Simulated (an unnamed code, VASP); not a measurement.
# Pb2SO: VASP beside the unnamed code

Wanted: the spread between two codes on one cell, functional and k mesh. The cell is taken from a series of runs on this material, whose earlier steps may have relaxed, scaled, displaced or heated it; both programs get it as it stands.

Program: the unnamed code. Level of theory: plane waves, with VASP 6.6.1 beside it; LDA. Results are calculated unless marked as measured.

The structure was built from a prototype and need not be the compound's stable phase.

## 1. Set-up

The structure is orthorhombic, space group Amm2 (No. 38). The conventional cell has a = 3.980 Å, b = 3.869 Å, c = 11.145 Å, α = 90.00°, β = 90.00°, γ = 90.00°. Nearest to Pb lie 1 O at 2.50 Å and 4 S at 2.78 Å. Pb has 1 S at 2.50 Å and 4 O at 2.78 Å nearest. Nearest to S lie 5 Pb at 2.50 to 2.78 Å. O has 5 Pb at 2.50 to 2.78 Å nearest. As first built, before any earlier steps moved the atoms or strained the cell (in the runner's words): half of the S replaced by O in the Cmcm structure of PbS. Farther neighbours and most contacts between anions are not listed.

Coordinates:

```cif
data_structure
_symmetry_space_group_name_H-M 'P 1'
_symmetry_Int_Tables_number 1
_cell_length_a 5.8986
_cell_length_b 5.8986
_cell_length_c 3.9801
_cell_angle_alpha 90.000
_cell_angle_beta 90.000
_cell_angle_gamma 141.710
_cell_volume 85.81
loop_
_atom_site_label
_atom_site_type_symbol
_atom_site_fract_x
_atom_site_fract_y
_atom_site_fract_z
_atom_site_occupancy
Pb1 Pb 0.13056 0.86944 0.25000 1
Pb2 Pb 0.86944 0.13056 0.75000 1
S3 S 0.64520 0.35480 0.75000 1
O4 O 0.35480 0.64520 0.25000 1
```

## 2. VASP: relaxation of cell and atoms, LDA

The relaxed volume is the usual yardstick between codes: in a stiff, nearly cubic crystal its relative difference is about their pressure difference at one cell divided by the bulk modulus.

Lines of VASP's logs that name or quote its potential files are left out.

Input file INCAR:

```
SYSTEM = Pb2SO
  PREC = Accurate
  ENCUT = 600
  EDIFF = 1E-6
  ISMEAR = -1
  SIGMA = 0.05
  LREAL = .FALSE.
  LASPH = .TRUE.
  NELM = 100
  ALGO = Normal
  ISIF = 3
  LWAVE = .FALSE.
  LCHARG = .FALSE.
  IBRION = 2
  NSW = 70
  EDIFFG = -0.02
```

Input file POSCAR:

```
Pb2SO
1.0
    1.9345217400     -5.5723834800      0.0000000000
    1.9345217400      5.5723834800      0.0000000000
    0.0000000000      0.0000000000      3.9801094600
Pb S O
2 1 1
Direct
    0.1305633500      0.8694366500      0.2500000000
    0.8694366500      0.1305633500      0.7500000000
    0.6452029100      0.3547970900      0.7500000000
    0.3547970900      0.6452029100      0.2500000000
```

Input file KPOINTS:

```
Automatic mesh
0
G
  6 6 6
  0 0 0
```

PAW data sets: Pb_d, S and O (LDA family, release 64).

Started as:

```sh
$ mpirun -np 1 vasp_std > vasp.out
```

Numbers of over 12 decimals in the logs are rounded to 6 here.

Output:

```text
[banner, memory and clock lines left out]
POSCAR found type information on POSCAR PbS O
 POSCAR found :  3 types and       4 ions
 LDA part: xc-table for (Slater(with rela. corr.)+CA(PZ))
 , standard interpolation
 POSCAR, INCAR and KPOINTS ok, starting setup
 FFT: planning ... GRIDC
 FFT: planning ... GRID_SOFT
 FFT: planning ... GRID
 WAVECAR not read
 entering main loop
N       E                     dE             d eps       ncg     rms          rms(c)
DAV:   1     0.457358337594E+03    0.45736E+03   -0.21799E+04  2496   0.214E+03
DAV:   2     0.348964234514E+02   -0.42246E+03   -0.41584E+03  2568   0.508E+02
DAV:   3    -0.217226150052E+02   -0.56619E+02   -0.55533E+02  3472   0.195E+02
DAV:   4    -0.236871345106E+02   -0.19645E+01   -0.19618E+01  2888   0.394E+01
DAV:   5    -0.237612132439E+02   -0.74079E-01   -0.74069E-01  3600   0.735E+00    0.110E+01
DAV:   6    -0.216399041694E+02    0.21213E+01   -0.21458E+01  3760   0.315E+01    0.841E+00
DAV:   7    -0.210540547871E+02    0.58585E+00   -0.79766E+00  3224   0.118E+01    0.347E+00
DAV:   8    -0.209980079424E+02    0.56047E-01   -0.60572E-01  3200   0.629E+00    0.143E+00
DAV:   9    -0.209975356424E+02    0.47230E-03   -0.64961E-02  3952   0.201E+00    0.382E-01
DAV:  10    -0.209967466727E+02    0.78897E-03   -0.17964E-02  3696   0.119E+00    0.125E-01
DAV:  11    -0.209966714143E+02    0.75258E-04   -0.16717E-03  3712   0.328E-01    0.374E-02
DAV:  12    -0.209966755469E+02   -0.41327E-05   -0.35118E-04  3760   0.148E-01    0.168E-02
DAV:  13    -0.209966665324E+02    0.90145E-05   -0.62553E-05  3920   0.734E-02    0.695E-03
DAV:  14    -0.209966670165E+02   -0.48401E-06   -0.78058E-06  3584   0.279E-02
   1 F= -.20996667E+02 E0= -.20996629E+02  d E =-.209967E+02
[... from here on, the cycles between the ionic steps are left out ...]
   2 F= -.21158542E+02 E0= -.21158079E+02  d E =-.161875E+00
   3 F= -.21217643E+02 E0= -.21216299E+02  d E =-.220976E+00
   4 F= -.21245289E+02 E0= -.21243970E+02  d E =-.276461E-01
   5 F= -.21256697E+02 E0= -.21255364E+02  d E =-.390542E-01
   6 F= -.21264286E+02 E0= -.21263270E+02  d E =-.758923E-02
   7 F= -.21264333E+02 E0= -.21263290E+02  d E =-.763572E-02
   8 F= -.21266974E+02 E0= -.21266135E+02  d E =-.264108E-02
   9 F= -.21267192E+02 E0= -.21266315E+02  d E =-.285902E-02
       N       E                     dE             d eps       ncg     rms          rms(c)
DAV:   1    -0.212677961332E+02   -0.60410E-03   -0.72313E-02  2880   0.215E+00    0.139E-01
DAV:   2    -0.212675560081E+02    0.24013E-03   -0.35791E-03  3272   0.520E-01    0.706E-02
DAV:   3    -0.212674136774E+02    0.14233E-03   -0.66676E-04  3992   0.305E-01    0.378E-02
DAV:   4    -0.212673635153E+02    0.50162E-04   -0.19361E-04  3584   0.136E-01    0.108E-02
DAV:   5    -0.212673636858E+02   -0.17047E-06   -0.25120E-05  3288   0.516E-02    0.523E-03
DAV:   6    -0.212673632748E+02    0.41096E-06   -0.26918E-06  1968   0.151E-02
  10 F= -.21267363E+02 E0= -.21266475E+02  d E =-.171378E-03
[... lines that VASP prints between these steps are left out, but for these:]
 reached required accuracy - stopping structural energy minimisation
```

OUTCAR, selected parts (step 2):

```text
 ion  position               nearest neighbor table
   1  0.131  0.869  0.250-   4 2.50   3 2.78   3 2.78   3 2.78   3 2.78   2 3.53   2 3.53   2 3.85
                             2 3.85   2 3.85   2 3.85
   2  0.869  0.131  0.750-   3 2.50   4 2.78   4 2.78   4 2.78   4 2.78   1 3.53   1 3.53   1 3.85
                             1 3.85   1 3.85   1 3.85
   3  0.645  0.355  0.750-   2 2.50   1 2.78   1 2.78   1 2.78   1 2.78
   4  0.355  0.645  0.250-   1 2.50   2 2.78   2 2.78   2 2.78   2 2.78

----------------------------------------------------------------------------------------

  volume of cell :      85.8103

  direct lattice vectors                    reciprocal lattice vectors
     1.934521740 -5.572383480  0.000000000     0.258461815 -0.089728211  0.000000000
     1.934521740  5.572383480  0.000000000     0.258461815  0.089728211  0.000000000
     0.000000000  0.000000000  3.980109460     0.000000000  0.000000000  0.251249371

 Following reciprocal coordinates:
            Coordinates               Weight
  0.000000  0.000000  0.000000      1.000000
  0.166667  0.000000  0.000000      4.000000
  0.333333  0.000000  0.000000      4.000000
  0.500000  0.000000  0.000000      2.000000
  0.166667  0.166667  0.000000      2.000000
  0.333333  0.166667  0.000000      4.000000
  0.500000  0.166667  0.000000      4.000000
 -0.333333  0.166667  0.000000      4.000000
 -0.166667  0.166667  0.000000      2.000000
  0.333333  0.333333  0.000000      2.000000
  0.500000  0.333333  0.000000      4.000000
 -0.333333  0.333333  0.000000      2.000000
  0.500000  0.500000  0.000000      1.000000
  0.000000  0.000000  0.166667      2.000000
[...]
12      -6.5265      2.00000
     13      -2.2585      2.00000
     14      -1.3145      2.00000
     15       2.0540      2.00000
     16       2.4653      2.00000
     17       3.5362      2.00000
     18       4.3000      2.00000
     19       4.5411      2.00000
     20       5.7203      2.00000
     21       7.6231      0.00000
     22       8.6993      0.00000
     23       9.4733      0.00000
     24      10.3609      0.00000

 k-point    17 :       0.5000    0.0000    0.1667
  band No.  band energies     occupation
      1     -11.2154      2.00000
      2     -10.6328      2.00000
      3     -10.5628      2.00000
      4     -10.5432      2.00000
      5     -10.5012      2.00000
      6     -10.4392      2.00000
      7     -10.2738      2.00000
      8     -10.1033      2.00000
      9     -10.0479      2.00000
     10     -10.0150      2.00000
     11      -9.2863      2.00000
     12      -6.3419      2.00000
     13      -2.7677      2.00000
     14      -1.4061      2.00000
     15       2.7380      2.00000
     16       3.0265      2.00000
     17       3.2521      2.00000
     18       4.0402      2.00000
     19       4.4907      2.00000
     20       5.0764      2.00000
     21       7.7190      0.00000
     22       8.7370      0.00000
     23       9.2415      0.00000
     24       9.8778      0.00000

 k-point    18 :       0.1667    0.1667    0.1667
  band No.  band energies     occupation
      1     -11.2355      2.00000
      2     -10.6314      2.00000
      3     -10.5546      2.00000
      4     -10.5483      2.00000
      5     -10.5201      2.00000
      6     -10.4449      2.00000
      7     -10.2484      2.00000
      8     -10.1240      2.00000
      9     -10.0368      2.00000
     10     -10.0134      2.00000
     11      -9.3782      2.00000
     12      -6.5255      2.00000
     13      -2.0144      2.00000
     14      -1.3907      2.00000
     15       1.8113      2.00000
     16       2.2149      2.00000
     17       3.6961      2.00000
     18       4.3129      2.00000
     19       4.6020      2.00000
     20       5.7399      2.00000
     21       7.2441      0.00000
     22       8.6359      0.00000
     23       9.8573      0.00000
     24      10.7915      0.00000

 k-point    19 :       0.3333    0.1667    0.1667
  band No.  band energies     occupation
      1     -11.2154      2.00000
      2     -10.6323      2.00000
      3     -10.5606      2.00000
      4     -10.5472      2.00000
      5     -10.5019      2.00000
      6     -10.4372      2.00000
      7     -10.2737      2.00000
      8     -10.1036      2.00000
      9     -10.0459      2.00000
     10     -10.0171      2.00000
     11      -9.2860      2.00000
     12      -6.3420      2.00000
     13      -2.7785      2.00000
     14      -1.3786      2.00000
     15       2.5159      2.00000
     16       2.9637      2.00000
     17       3.5035      2.00000
     18       4.0725      2.00000
     19       4.6170      2.00000
     20       5.1191      2.00000
     21       7.0583      0.00008
     22       9.0648      0.00000
     23       9.5115      0.00000
     24       9.9944      0.00000

 [... further k-points ...]

------------------------ aborting loop because EDIFF is reached ----------------------------------------

  FORCE on cell =-STRESS in cart. coord.  units (eV):
  Direction    XX          YY          ZZ          XY          YZ          ZX
  --------------------------------------------------------------------------------------
  augment   233.38309   232.14373   233.25154     0.00000    -0.00000     0.00000
  -------------------------------------------------------------------------------------
  Total       -0.0077442      0.0650487      0.0091288      0.0000000      0.0000000      0.0000000
  in kB       -0.1478313      1.2417418      0.1742633      0.0000000      0.0000000      0.0000000
  external PRESSURE =       0.4227246 kB  Pullay stress =       0.0000000 kB

 VOLUME and BASIS-vectors are now :
 -----------------------------------------------------------------------------
  energy-cutoff  :      600.00
  volume of cell :       83.93
      direct lattice vectors                 reciprocal lattice vectors
     1.930997077 -5.479151735  0.000000000     0.258933587 -0.091255002  0.000000000
     1.930997077  5.479151735  0.000000000     0.258933587  0.091255002  0.000000000
     0.000000000  0.000000000  3.966369694     0.000000000  0.000000000  0.252119716

 POSITION                                       TOTAL-FORCE (eV/Angst)
 -----------------------------------------------------------------------------------
      1.93100      3.94003      0.99159         0.000000     -0.016130      0.000000
      1.93100     -4.17401      2.97478         0.000000      0.018295      0.000000
      1.93100     -1.50153      2.97478         0.000000      0.001986      0.000000
      1.93100      1.73551      0.99159         0.000000     -0.004151      0.000000
 -----------------------------------------------------------------------------------
    total drift:                               -0.000000      0.000536     -0.000000

  FREE ENERGIE OF THE ION-ELECTRON SYSTEM (eV)
  ---------------------------------------------------
  free  energy   TOTEN  =       -21.2673632748 eV

  energy  without entropy=      -21.2655865013  energy(sigma->0) =      -21.26647489

 reached required accuracy - stopping structural energy minimisation

[... 5 further parts left out ...]
```

CONTCAR:

```
Pb2SO
   1.00000000000000
     1.9309970765963298   -5.4791517352292800    0.0000000000000000
     1.9309970765963298    5.4791517352292800    0.0000000000000000
     0.0000000000000000    0.0000000000000000    3.9663696939211297
  Pb              S               O
     2     1     1
Direct
     0.1404526545640813    0.8595473454359186    0.2500000000000000
     0.8808989148649832    0.1191010851350169    0.7500000000000000
     0.6370221992404874    0.3629778007595126    0.7500000000000000
     0.3416262313304483    0.6583737686695518    0.2500000000000000
```

(Continued in part 2 of 2.)

[Lines on the potential files, build, host, timing and source positions are cut from VASP's logs without a mark.]

[Logs are printed without paths, hosts, clocks, repeated set-up lines and the standing remarks that a program may print on its own settings, such as how far it seeks lower states.]

[Hosts, paths, dates, database ids (printed as entryN), source tags and the programs' standing remarks are cut or masked in the printed files.]

[VASP runs that did not converge can be left out without a line of their own.]
